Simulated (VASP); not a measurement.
# NO on the (1 1 0) face of CdTe, part 4 of 9

Aim: how strongly NO binds to the (1 1 0) face of CdTe, and how it shifts the vacuum level. The molecule starts over a top site, flat. The start is a cell from a database of measured crystal structures.

VASP 6.6.1, plane waves and PAW; the level of theory is named at each step.

So far. Step 4 (The free molecule): The run ended after 3 ionic steps, 0.007 eV below its first step, once the forces on the free atoms met EDIFFG = -0.03. Step 4 (The free molecule): Energy at zero smearing: -12.30676 eV.

The database entry behind the starting cell differs from later determinations by our own check (an axis about 1.1 % short against later determinations), so it need not match the best structure at ambient conditions.

### 5. The molecule on the surface

This step: PBE with D3(BJ), spin-polarised, with small moments to start from; plane waves and PAW (Cd, Te, N, O) (VASP 6.6.1).

System of this step: Cd6Te6NO. The cell holds 14 atoms: 6 Cd, 6 Te, 1 N and 1 O. Cell: a = 9.065 Å, b = 6.410 Å, c = 22.533 Å, α = 90.0°, β = 90.0°, γ = 90.0°. It derives from CdTe. NO (flat) over a top site of the (1 1 0) slab of CdTe, cut from the database cell. Vacuum lies along c.

The molecule is set on the slab as cut, not on the relaxed one, and relaxes with the free layers. ISYM = 0 lifts the symmetry, but a start on a mirror plane can still stay on it.

Input file INCAR:

```
SYSTEM = Cd6Te6NO
PREC = Normal
ENCUT = 400
EDIFF = 1E-05
NELM = 120
ISMEAR = 0
SIGMA = 0.05
LREAL = Auto
ALGO = Fast
GGA = PE
IVDW = 12
NBANDS = 80
ISPIN = 2
MAGMOM = 0 0 0 0 0 0 0 0 0 0 0 0 0.6 0.6
LORBIT = 11
LWAVE = .FALSE.
LCHARG = .FALSE.
NCORE = 4
IBRION = 2
NSW = 70
ISIF = 2
EDIFFG = -0.05
POTIM = 0.4
MAXMIX = 40
IDIPOL = 3
LDIPOL = .TRUE.
DIPOL = 0.5 0.5 0.467
ISYM = 0
```

Input file POSCAR:

```
Cd6Te6NO
1.0
    9.0651089348      0.0000000000      0.0000000000
    0.0000000000      6.4100000000      0.0000000000
    0.0000000000      0.0000000000     22.5325544674
Cd Te N O
6 6 1 1
Selective dynamics
Direct
    0.2500000000      0.5000000000      0.3328517400  F F F
    0.7500000000      0.5000000000      0.3328517400  F F F
    0.5000000000      0.0000000000      0.4334296500  T T T
    0.0000000000      0.0000000000      0.4334296500  T T T
    0.7500000000      0.5000000000      0.5340075600  T T T
    0.2500000000      0.5000000000      0.5340075600  T T T
    0.5000000000      0.2500000000      0.3328517400  F F F
    0.0000000000      0.2500000000      0.3328517400  F F F
    0.7500000000      0.7500000000      0.4334296500  T T T
    0.2500000000      0.7500000000      0.4334296500  T T T
    0.0000000000      0.2500000000      0.5340075600  T T T
    0.5000000000      0.2500000000      0.5340075600  T T T
    0.0000000000      0.2500000000      0.6671482600  T T T
   -0.1067687900      0.3497512200      0.6671482600  T T T
```

Input file KPOINTS:

```
Automatic mesh
0
Gamma
2 3 1
0 0 0
```

The projector-augmented-wave data sets are Cd, Te, N and O (PBE family, release 64).

Launch:

```console
$ mpirun -np 4 vasp_std
```

The log of the run:

```text
[banner, memory and clock lines left out]
running    4 mpi-ranks, on    1 nodes
[...]
LDA part: xc-table for (Slater+PW92), standard interpolation
 POSCAR, INCAR and KPOINTS ok, starting setup
[...]
entering main loop
       N       E                     dE             d eps       ncg     rms          rms(c)
DAV:   1     0.842251266700E+03    0.84225E+03   -0.36783E+04  1312   0.902E+02
DAV:   2     0.503358229791E+02   -0.79192E+03   -0.76531E+03  1616   0.240E+02
DAV:   3    -0.369071417619E+02   -0.87243E+02   -0.85808E+02  1536   0.832E+01
DAV:   4    -0.402730470059E+02   -0.33659E+01   -0.33123E+01  1512   0.149E+01
[...]
RMM:  26    -0.375175676974E+02   -0.13827E-03   -0.88384E-06   659   0.452E-03    0.621E-03
RMM:  27    -0.375175945379E+02   -0.26840E-04   -0.22249E-06   476   0.273E-03    0.135E-03
RMM:  28    -0.375176035722E+02   -0.90342E-05   -0.11131E-06   439   0.246E-03
   1 F= -.40407196E+02 E0= -.40403493E+02  d E =-.404072E+02  mag=     0.9308
[... from here on, the cycles between the ionic steps are left out ...]
   2 F= -.40061891E+02 E0= -.40061883E+02  d E =0.345305E+00  mag=     0.9999
   6 F= -.41008550E+02 E0= -.41003103E+02  d E =-.693792E-01  mag=     0.8579
  11 F= -.41441860E+02 E0= -.41437456E+02  d E =-.396518E-01  mag=     0.9103
  16 F= -.41545271E+02 E0= -.41542043E+02  d E =-.998588E-01  mag=     0.9646
  21 F= -.41561995E+02 E0= -.41557537E+02  d E =-.119613E-01  mag=     0.9212
  26 F= -.41591351E+02 E0= -.41587145E+02  d E =-.249640E-01  mag=     0.9476
  31 F= -.41604945E+02 E0= -.41600478E+02  d E =-.131076E-01  mag=     0.9472
  36 F= -.41611829E+02 E0= -.41607337E+02  d E =-.569419E-02  mag=     0.9509
  41 F= -.41627218E+02 E0= -.41623215E+02  d E =-.248871E-02  mag=     0.9701
  46 F= -.41657764E+02 E0= -.41654721E+02  d E =-.863765E-02  mag=     0.9882
  51 F= -.41672933E+02 E0= -.41670399E+02  d E =-.140817E-01  mag=     0.9948
  56 F= -.41689591E+02 E0= -.41687881E+02  d E =-.225514E-02  mag=     0.9963
  61 F= -.41702485E+02 E0= -.41700972E+02  d E =-.128941E-01  mag=     0.9966
  66 F= -.41714380E+02 E0= -.41712440E+02  d E =-.669470E-02  mag=     0.9940
  69 F= -.41718608E+02 E0= -.41716729E+02  d E =-.142561E-02  mag=     0.9953
  70 F= -.41720337E+02 E0= -.41718443E+02  d E =-.315405E-02  mag=     0.9982
[...]
opt :   2.2391  next Energy=   -41.721883 (dE=-0.470E-02)
```

Wall time 52 min (4 MPI ranks of AMD EPYC 7R43, shared host); peak memory 1.4 GiB.

OUTCAR, selected parts (step 5):

```text
 Edisp (eV)   -2.85562

 dipolmoment           0.000000      0.000000      0.245201 electrons x Angstroem

 spin component 1
 k-point     1 :       0.0000    0.0000    0.0000
  band No.  band energies     occupation
    ...
     56      -3.3492      1.00000
     57      -3.2788      1.00000
     58      -3.2648      1.00000
     59      -2.7102      1.00000
     60      -1.6828      0.98084
     61      -1.5726      0.14766
     62      -1.2508      0.00000
     63      -0.9936      0.00000
     64      -0.3646      0.00000
     65      -0.2990      0.00000
    ...

 k-point     2 :       0.5000    0.0000    0.0000
  band No.  band energies     occupation
    ...
     56      -3.5298      1.00000
     57      -3.4779      1.00000
     58      -3.3667      1.00000
     59      -3.2698      1.00000
     60      -1.6817      0.97928
     61      -1.3502      0.00000
     62      -0.8800      0.00000
     63      -0.8312      0.00000
     64      -0.0804      0.00000
     65      -0.0594      0.00000
    ...

 Edisp (eV)   -2.85524

  Total      -0.58303    -3.08695    -1.22538    -0.08878     0.67164    -0.24948
  in kB      -0.71345    -3.77744    -1.49948    -0.10864     0.82187    -0.30529
  external pressure =       -2.00 kB  Pullay stress =        0.00 kB

 POSITION                                       TOTAL-FORCE (eV/Angst)
 -----------------------------------------------------------------------------------
      2.26628      3.20500      7.50000        -0.009734     -0.201619      0.557541
      6.79883      3.20500      7.50000        -0.000403     -0.179137      0.580243
      4.55061      0.43867     10.07304        -0.003726      0.049789      0.092801
      0.00433      0.23922      9.96842         0.012812      0.080985      0.133920
      6.82074      3.00324     11.50926         0.007107      0.014174      0.038227
      2.35108      3.02073     11.49478         0.022280      0.008931      0.025631
      4.53255      1.60250      7.50000         0.016616      0.083062     -0.599840
      0.00000      1.60250      7.50000         0.006072      0.185904     -0.697775
      6.75197      5.08151      9.65083         0.023941     -0.070210     -0.069763
      2.33919      5.09488      9.62160        -0.017739     -0.061101      0.000822
      0.05844      1.68760     12.36779         0.011034      0.023829     -0.037198
      4.58431      1.71426     12.56478        -0.052754      0.063413     -0.102725
      8.91433      1.72935     15.30396         0.079254     -0.045520      0.028099
      7.95614      2.28549     15.70552        -0.094759      0.047500      0.050017
 -----------------------------------------------------------------------------------
    total drift:                                0.012398     -0.012171     -0.021979

  FREE ENERGIE OF THE ION-ELECTRON SYSTEM (eV)
  ---------------------------------------------------
  free  energy   TOTEN  =       -41.7203366286 eV

  energy  without entropy=      -41.7165498334  energy(sigma->0) =      -41.71844323

 vacuum level on the upper side and lower side of the slab         2.791         2.024

 magnetization (x)
# of ion       s       p       d       tot
------------------------------------------
    1        0.001   0.000  -0.000   0.001
    2        0.001   0.000  -0.000   0.001
    3        0.000   0.000  -0.000   0.000
    4        0.001  -0.000  -0.000   0.001
    5        0.000   0.000  -0.000   0.000
    6        0.001   0.000  -0.000   0.001
    7        0.000   0.001   0.000   0.001
    8        0.000  -0.001   0.000  -0.001
    9        0.001  -0.000   0.000   0.000
   10        0.001  -0.000   0.000   0.000
   11       -0.001  -0.005   0.001  -0.006
   12        0.000   0.001   0.000   0.001
   13        0.009   0.410   0.000   0.419
   14        0.003   0.264   0.000   0.266
--------------------------------------------------
tot          0.019   0.669   0.000   0.688

[... 4 parts as in an earlier step ...]

[... 13 further parts left out ...]
[key lines of the parts left out:]
E-fermi :  -1.6096
```

CONTCAR:

```
Cd6Te6NO
   1.00000000000000
     9.0651089347999996    0.0000000000000000    0.0000000000000000
     0.0000000000000000    6.4100000000000001    0.0000000000000000
     0.0000000000000000    0.0000000000000000   22.5325544674000007
  Cd              Te              N               O
     6     6     1     1
Selective dynamics
Direct
     0.2500000000000000    0.5000000000000000    0.3328517400000024   F   F   F
     0.7500000000000000    0.5000000000000000    0.3328517400000024   F   F   F
     0.5019917970384968    0.0684345994089908    0.4470438774815858   T   T   T
     0.0004777134768678    0.0373191022565939    0.4424006487854845   T   T   T
     0.7524171034289211    0.4685235860421951    0.5107838282565287   T   T   T
     0.2593553869220060    0.4712526670593847    0.5101411844831150   T   T   T
     0.5000000000000000    0.2500000000000000    0.3328517400000024   F   F   F
     0.0000000000000000    0.2500000000000000    0.3328517400000024   F   F   F
     0.7448301790959321    0.7927469492786999    0.4283060288075812   T   T   T
     0.2580434895426469    0.7948329829965470    0.4270086226559108   T   T   T
     0.0064467084396215    0.2632760746649220    0.5488854333998763   T   T   T
     0.5057095219486976    0.2674351457455289    0.5576277680782764   T   T   T
     0.9833671565882220    0.2697891134670916    0.6791931557673987   T   T   T
     0.8776661756236827    0.3565513707754708    0.6970146967759536   T   T   T
```

Step by step (22 of 70):

```tsv
step	energy less that of the first step (eV)	largest force (eV/Å)
1	0.0000	2.1704
4	-0.2227	1.3882
8	-0.6812	1.3868
11	-1.0347	1.5613
14	-1.0789	1.6755
17	-1.1426	0.3828
21	-1.1548	2.0562
24	-1.1665	1.0542
27	-1.1846	0.2624
31	-1.1977	0.7832
34	-1.1996	1.0968
37	-1.2100	0.6447
40	-1.2175	0.4440
44	-1.2419	1.1108
47	-1.2476	0.7575
50	-1.2578	0.3350
54	-1.2801	0.5288
57	-1.2841	0.1659
60	-1.2922	0.2944
63	-1.3005	0.7715
67	-1.3100	0.1622
70	-1.3131	0.1570
```

The atoms that moved most (Å):

```tsv
atom	dx	dy	dz	length
O14	-0.141	0.044	0.673	0.689
Cd6	0.085	-0.184	-0.538	0.575
Cd5	0.022	-0.202	-0.523	0.561
Te12	0.052	0.112	0.532	0.546
Cd3	0.018	0.439	0.307	0.536
Te11	0.058	0.085	0.335	0.351
N13	-0.151	0.127	0.271	0.335
Te10	0.073	0.287	-0.145	0.330
```

The relaxed structure:

```xyz
14
Lattice="9.0651 0.0000 0.0000 0.0000 6.4100 0.0000 0.0000 0.0000 22.5326" Properties=species:S:1:pos:R:3
Cd    2.2663    3.2050    7.5000
Cd    6.7988    3.2050    7.5000
Cd    4.5506    0.4387   10.0730
Cd    0.0043    0.2392    9.9684
Cd    6.8207    3.0032   11.5093
Cd    2.3511    3.0207   11.4948
Te    4.5326    1.6025    7.5000
Te    0.0000    1.6025    7.5000
Te    6.7520    5.0815    9.6508
Te    2.3392    5.0949    9.6216
Te    0.0584    1.6876   12.3678
Te    4.5843    1.7143   12.5648
N    -0.1508    1.7293   15.3040
O    -1.1090    2.2855   15.7055
```

The run used up its steps with a largest force of 0.16 eV/Å at its last finished step, so it is continued.

(Part 4 of 9 ends here.)

[Lines on the potential files, build, host, timing and source positions are cut from VASP's logs without a mark.]

[Logs are printed without paths, hosts, clocks, repeated set-up lines and the standing remarks that a program may print on its own settings, such as how far it seeks lower states.]

[Hosts, paths, dates, database ids (printed as entryN), source tags and the programs' standing remarks are cut or masked in the printed files.]

[Runs that stopped without an error message from VASP are left out.]

[In band tables of VASP the shares of atoms and orbitals are scaled to a sum of 1 inside the atoms' spheres.]
